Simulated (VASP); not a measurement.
# HRh4N in VASP: single point with PBEsol

Aim: the single point of HRh4N with PBEsol.

Program: VASP 6.6.1. These are calculated values, not measurements. Logs are shortened: lines on timing, memory, paths and dates and some standing lists are left out, and cuts for length are marked.

**1. The cell of the first run**

The cell holds a slab with vacuum, 6 atoms: a = 2.673 Å, b = 2.673 Å, c = 26.547 Å, α = 90.00°, β = 90.00°, γ = 120.00°.

**2. Single point, PBEsol**

Contents of INCAR:

```
SYSTEM = HRh4N
PREC = Accurate ; ENCUT = 520
EDIFF = 1E-6 ; ISMEAR = 0
SIGMA = 0.1 ; LREAL = .False.
LASPH = .True. ; NELM = 120
ALGO = Normal ; ISIF = 2
LWAVE = .False. ; LCHARG = .False.
LDIPOL = .True. ; IDIPOL = 3
DIPOL = 0.5 0.5 0.507 ; GGA = PS
NBANDS = 42 ; GGA_COMPAT = .False.
NELMDL = -8
```

Contents of KPOINTS:

```
regular mesh
0
Gamma
  12 12 1
  0 0 0
```

Contents of POSCAR:

```
HRh4N
1.0
    2.6728587958      0.0000000000      0.0000000000
   -1.3364293979      2.3147636179      0.0000000000
    0.0000000000      0.0000000000     26.5471402043
Rh N H
4 1 1
Direct
    0.6666666667      0.3333333333      0.3201851474
    0.3333333333      0.6666666667      0.4023928749
    0.0003609077     -0.0001827295      0.4831657678
    0.6677702688      0.3326593577      0.5707903108
    0.3344859794     -0.3340240290      0.6137389133
    0.3347897594     -0.3342018805      0.6525746371
```

Potentials or basis: VASP PAW PBE potentials, release 64 (Rh_pv, N, H).

Launch:

```sh
cat potpaw_PBE.64/Rh_pv/POTCAR potpaw_PBE.64/N/POTCAR potpaw_PBE.64/H/POTCAR > POTCAR
mpirun -np 1 vasp_std > vasp.out
```

OUTCAR:

```text
SYSTEM = HRh4N
   PREC = Accurate
   ENCUT = 520
   EDIFF = 1E-6
   ISMEAR = 0
   LREAL = .False.
   LASPH = .True.
   NELM = 120
   ISIF = 2
   GGA = PS
   NELMDL = -8

 ion  position               nearest neighbor table
   1  0.667  0.333  0.320-   2 2.67   2 2.67   2 2.67
   2  0.333  0.667  0.402-   3 2.64   3 2.64   3 2.64   1 2.67   1 2.67   1 2.67
   3  0.000  1.000  0.483-   2 2.64   2 2.64   2 2.64   4 2.79   4 2.79   4 2.79
   4  0.668  0.333  0.571-   5 1.92   5 1.92   5 1.92   3 2.79   3 2.79   3 2.79
   5  0.334  0.666  0.614-   6 1.03   4 1.92   4 1.92   4 1.92
   6  0.335  0.666  0.653-   5 1.03

  LATTYP: Found a hexagonal cell.
 ALAT       =     2.6728587958
 C/A-ratio  =     9.9321147253

  Lattice vectors:

 A1 = (   2.6728587958,   0.0000000000,   0.0000000000)
 A2 = (  -1.3364293979,   2.3147636179,   0.0000000000)
 A3 = (   0.0000000000,   0.0000000000,  26.5471402043)

Analysis of symmetry for initial positions (statically):
=====================================================================
 Subroutine PRICEL returns:
 Original cell was already a primitive cell.

 Routine SETGRP: Setting up the symmetry group for a
 hexagonal supercell.

 Subroutine GETGRP returns: Found  1 space group operations
 (whereof  1 operations were pure point group operations)
 out of a pool of 24 trial point group operations.

The static configuration has the point symmetry C_1 .

Analysis of symmetry for dynamics (positions and initial velocities):
=====================================================================
 Subroutine PRICEL returns:
 Original cell was already a primitive cell.

 Routine SETGRP: Setting up the symmetry group for a
 hexagonal supercell.

 Subroutine GETGRP returns: Found  1 space group operations
 (whereof  1 operations were pure point group operations)
 out of a pool of 24 trial point group operations.

The dynamic configuration has the point symmetry C_1 .

 Subroutine INISYM returns: Found  1 space group operations
 (whereof  1 operations are pure point group operations),
 and found     1 'primitive' translations

----------------------------------------------------------------------------------------

                                     Primitive cell

  volume of cell :     164.2481

  direct lattice vectors                    reciprocal lattice vectors
     2.672858796  0.000000000  0.000000000     0.374131249  0.216004777  0.000000000
    -1.336429398  2.314763618  0.000000000     0.000000000  0.432009555  0.000000000
     0.000000000  0.000000000 26.547140204     0.000000000  0.000000000  0.037668841

  length of vectors
     2.672858796  2.672858796 26.547140204     0.432009555  0.432009555  0.037668841

  position of ions in fractional coordinates (direct lattice)
     0.666666667  0.333333333  0.320185147
     0.333333333  0.666666667  0.402392875
     0.000360908  0.999817271  0.483165768
     0.667770269  0.332659358  0.570790311
     0.334485979  0.665975971  0.613738913
     0.334789759  0.665798120  0.652574637

  ion indices of the primitive-cell ions
   primitive index   ion index
                 1           1
                 2           2
                 3           3
                 4           4
                 5           5
                 6           6

----------------------------------------------------------------------------------------

 KPOINTS: regular mesh

Automatic generation of k-mesh.
 Grid dimensions read from file:
 generate k-points for:   12   12    1

 Generating k-lattice:

  Cartesian coordinates                     Fractional coordinates (reciprocal lattice)
     0.031177604  0.018000398  0.000000000     0.083333333 -0.000000000  0.000000000
     0.000000000  0.036000796  0.000000000     0.000000000  0.083333333  0.000000000
     0.000000000  0.000000000  0.037668841     0.000000000  0.000000000  1.000000000

  Length of vectors
     0.036000796  0.036000796  0.037668841

  Shift w.r.t. Gamma in fractional coordinates (k-lattice)
     0.000000000  0.000000000  0.000000000

 Subroutine IBZKPT returns following result:
 ===========================================

 Found     74 irreducible k-points:

 Following reciprocal coordinates:
            Coordinates               Weight
  0.000000  0.000000  0.000000      1.000000
  0.083333  0.000000  0.000000      2.000000
  0.000000  0.083333  0.000000      2.000000
 -0.083333  0.083333  0.000000      2.000000
  0.166667  0.000000  0.000000      2.000000
  0.000000  0.166667  0.000000      2.000000
[... 16 lines left out ...]
  0.166667  0.083333  0.000000      2.000000
 -0.083333  0.250000  0.000000      2.000000
 [... further k-points ...]
   k-points           NKPTS =     74   k-points in BZ     NKDIM =     74   number of bands    NBANDS=     42
   number of dos      NEDOS =    301   number of ions     NIONS =      6
   total plane-waves  NPLWV =  80000
   dimension x,y,z NGX =    20 NGY =   20 NGZ =  200
   dimension x,y,z NGXF=    40 NGYF=   40 NGZF=  400
   ions per type =               4   1   1
   NGX,Y,Z   is equivalent  to a cutoff of  12.44, 12.44, 12.52 a.u.
   NGXF,Y,Z  is equivalent  to a cutoff of  24.88, 24.88, 25.05 a.u.
 SYSTEM =  HRh4N
   PREC   = accura    normal or accurate (medium, high low for compatibility)
   ISTART =      0    job   : 0-new  1-cont  2-samecut
   ICHARG =      2    charge: 1-file 2-atom 10-const
   ISPIN  =      1    spin polarized calculation?
   LNONCOLLINEAR =      F non collinear calculations
   LSORBIT =      F    spin-orbit coupling
   LASPH  =      T    aspherical Exc in radial PAW
   ENCUT  =  520.0 eV  38.22 Ry    6.18 a.u.   4.97  4.97 49.36*2*pi/ulx,y,z
   NELM   =    120;   NELMIN=  2; NELMDL= -8     # of ELM steps
   EDIFF  = 0.1E-05   stopping-criterion for ELM
   LREAL  =      F    real-space projection
   EDIFFG = 0.1E-04   stopping-criterion for IOM
   NSW    =      0    number of steps for IOM
   IBRION =     -1    ionic relax: 0-MD 1-quasi-New 2-CG
   NFREE  =      0    steps in history (QN), initial steepest desc. (CG)
   ISIF   =      2    stress and relaxation
   ISYM   =      2    0-nonsym 1-usesym 2-fastsym
   POTIM  = 0.5000    time-step for ionic-motion
   TEBEG  =    0.0;   TEEND  =   0.0 temperature during run
   PSTRESS=    0.0 pullay stress
   NELECT =      66.0000    total number of electrons
   NUPDOWN=      -1.0000    fix difference up-down
   EMIN   =  10.00;   EMAX   =-10.00  energy-range for DOS
   EFERMI =   0.00;   METHOD = LEGACY
   ISMEAR =     0;   SIGMA  =   0.10  broadening in eV -4-tet -1-fermi 0-gaus
   EFERMI_NEDOS =   21; number of points for ismear=-14 and -15
   IALGO  =     38    algorithm
   IMIX   =      4    mixing-type and parameters
     AMIX     =   0.40;   BMIX     =  1.00
     AMIX_MAG =   1.60;   BMIX_MAG =  1.00
  volume/ion in A,a.u.               =      27.37       184.73
  Fermi-wavevector in a.u.,A,eV,Ry     =   1.208062  2.282907 19.856541  1.459415
  Thomas-Fermi vector in A             =   2.343681
   LORBIT       =      0    0 simple, 1 ext, 2 COOP (PROOUT), +10 PAW based schemes
   GGA     = PS    functional components
   LHFCALC =     F    Hartree Fock is set to
   AEXX    =    0.0000 exact exchange contribution
   IVDW    =     0    specifies the selected vdW correction
   LEPSILON=     F    determine dielectric tensor
   LRPA    =     F    only Hartree local field effects (RPA)
 non-spin polarized calculation
 Gauss-broadening in eV      SIGMA  =   0.10
  energy-cutoff  :      520.00
  volume of cell :      164.25
 maximum number of plane-waves:      4485
   NGX =  9   NGY =  9   NGZ = 99

 dipolmoment           0.000000      0.000000      0.052754 electrons x Angstroem

 number of electron      65.9999995 magnetization

 dipolmoment           0.000000      0.000000     -0.140207 electrons x Angstroem

 Free energy of the ion-electron system (eV)
  ---------------------------------------------------
  ext. energy  EPLUGINS =         0.00000000
  ---------------------------------------------------
  free energy    TOTEN  =       -42.69672720 eV

  energy without entropy =      -42.66037831  energy(sigma->0) =      -42.67855276

 E-fermi :   2.6070     XC(G=0):  -6.0067

 val. band max:        2.5832009318   @ k =   0.1667   0.1667   0.0000
 cond. band min:       2.6174816380   @ k =   0.3333   0.0833   0.0000
 fundamental gap:      0.0342807062
 Fermi energy:         2.6070032110

 k-point     1 :       0.0000    0.0000    0.0000
  band No.  band energies     occupation
      1     -45.2540      2.00000
      2     -44.8044      2.00000
      3     -44.8041      2.00000
      4     -44.4302      2.00000
      5     -43.9282      2.00000
      6     -43.9279      2.00000
[... 34 lines left out ...]
     41       4.3045      0.00000
     42       4.3119      0.00000

 k-point     2 :       0.0833    0.0000    0.0000
  band No.  band energies     occupation
      1     -45.2463      2.00000
      2     -44.8499      2.00000
      3     -44.8148      2.00000
      4     -44.4199      2.00000
      5     -43.9821      2.00000
      6     -43.9384      2.00000
[... 34 lines left out ...]
     41       4.3996      0.00000
     42       4.6978      0.00000

 k-point     3 :       0.0000    0.0833    0.0000
  band No.  band energies     occupation
      1     -45.2463      2.00000
      2     -44.8499      2.00000
      3     -44.8148      2.00000
      4     -44.4199      2.00000
      5     -43.9821      2.00000
      6     -43.9383      2.00000
[... 897 lines left out ...]
      4     -44.3706      2.00000
      5     -44.1924      2.00000
      6     -44.0025      2.00000
[... 34 lines left out ...]
     41       5.7660      0.00000
     42       6.7673      0.00000

 k-point    24 :      -0.0833    0.2500    0.0000
  band No.  band energies     occupation
      1     -45.2084      2.00000
      2     -45.0694      2.00000
      3     -44.8763      2.00000
      4     -44.3706      2.00000
      5     -44.1926      2.00000
      6     -44.0023      2.00000
[... 34 lines left out ...]
     41       5.7663      0.00000
     42       6.7679      0.00000

 [... further k-points ...]

------------------------ aborting loop because EDIFF is reached ----------------------------------------

 vacuum level on the upper side and lower side of the slab       (xc-potential included)        -2.016         2.003

  FORCE on cell =-STRESS in cart. coord.  units (eV):
  Direction    XX          YY          ZZ          XY          YZ          ZX
  --------------------------------------------------------------------------------------
  -------------------------------------------------------------------------------------
  Total        5.3907182      5.3862259     -0.6445750     -0.0064821      0.0088776     -0.0239529
  in kB       52.5843857     52.5405647     -6.2875820     -0.0632300      0.0865980     -0.2336511
  external PRESSURE =      32.9457894 kB  Pullay stress =       0.0000000 kB

 VOLUME and BASIS-vectors are now :
 -----------------------------------------------------------------------------
  energy-cutoff  :      520.00
  volume of cell :      164.25
      direct lattice vectors                 reciprocal lattice vectors
     2.672858796  0.000000000  0.000000000     0.374131249  0.216004777  0.000000000
    -1.336429398  2.314763618  0.000000000     0.000000000  0.432009555  0.000000000
     0.000000000  0.000000000 26.547140204     0.000000000  0.000000000  0.037668841

 POSITION                                       TOTAL-FORCE (eV/Angst)
 -----------------------------------------------------------------------------------
      1.33643      0.77159      8.50000         0.000084     -0.000025      0.293578
     -0.00000      1.54318     10.68238         0.004281     -0.001549     -0.294608
     -1.33522      2.31434     12.82667        -0.001259      0.000275     -0.000256
      1.34028      0.77003     15.15285         0.001093      0.000016     -0.026412
      0.00400      1.54158     16.29301        -0.001900      0.000362      0.007622
      0.00505      1.54117     17.32399        -0.002298      0.000921      0.020076
 -----------------------------------------------------------------------------------
    total drift:                               -0.000004     -0.000002      0.000016

  FREE ENERGIE OF THE ION-ELECTRON SYSTEM (eV)
  ---------------------------------------------------
  free  energy   TOTEN  =       -42.6967272044 eV

  energy  without entropy=      -42.6603783109  energy(sigma->0) =      -42.67855276

 vacuum level on the upper side and lower side of the slab         3.748         7.834
```

Wall time 43 min (1 thread of Intel Xeon 8259CL, shared host); peak memory 0.55 GiB.

Results:

* Free energy: -42.6967 eV
* Largest force: 0.295 eV/Å
* Band gap on the k mesh: zero (bands 33 and 34 overlap by 1.60 eV)

Forces on the atoms (eV/Å):
```
Rh   0.000  0.000  0.294
Rh   0.004 -0.002 -0.295
Rh  -0.001  0.000  0.000
Rh   0.001  0.000 -0.026
N   -0.002  0.000  0.008
H   -0.002  0.001  0.020
```

Caveat: the PAW data sets were made with another functional, which shifts forces and pressure a little.
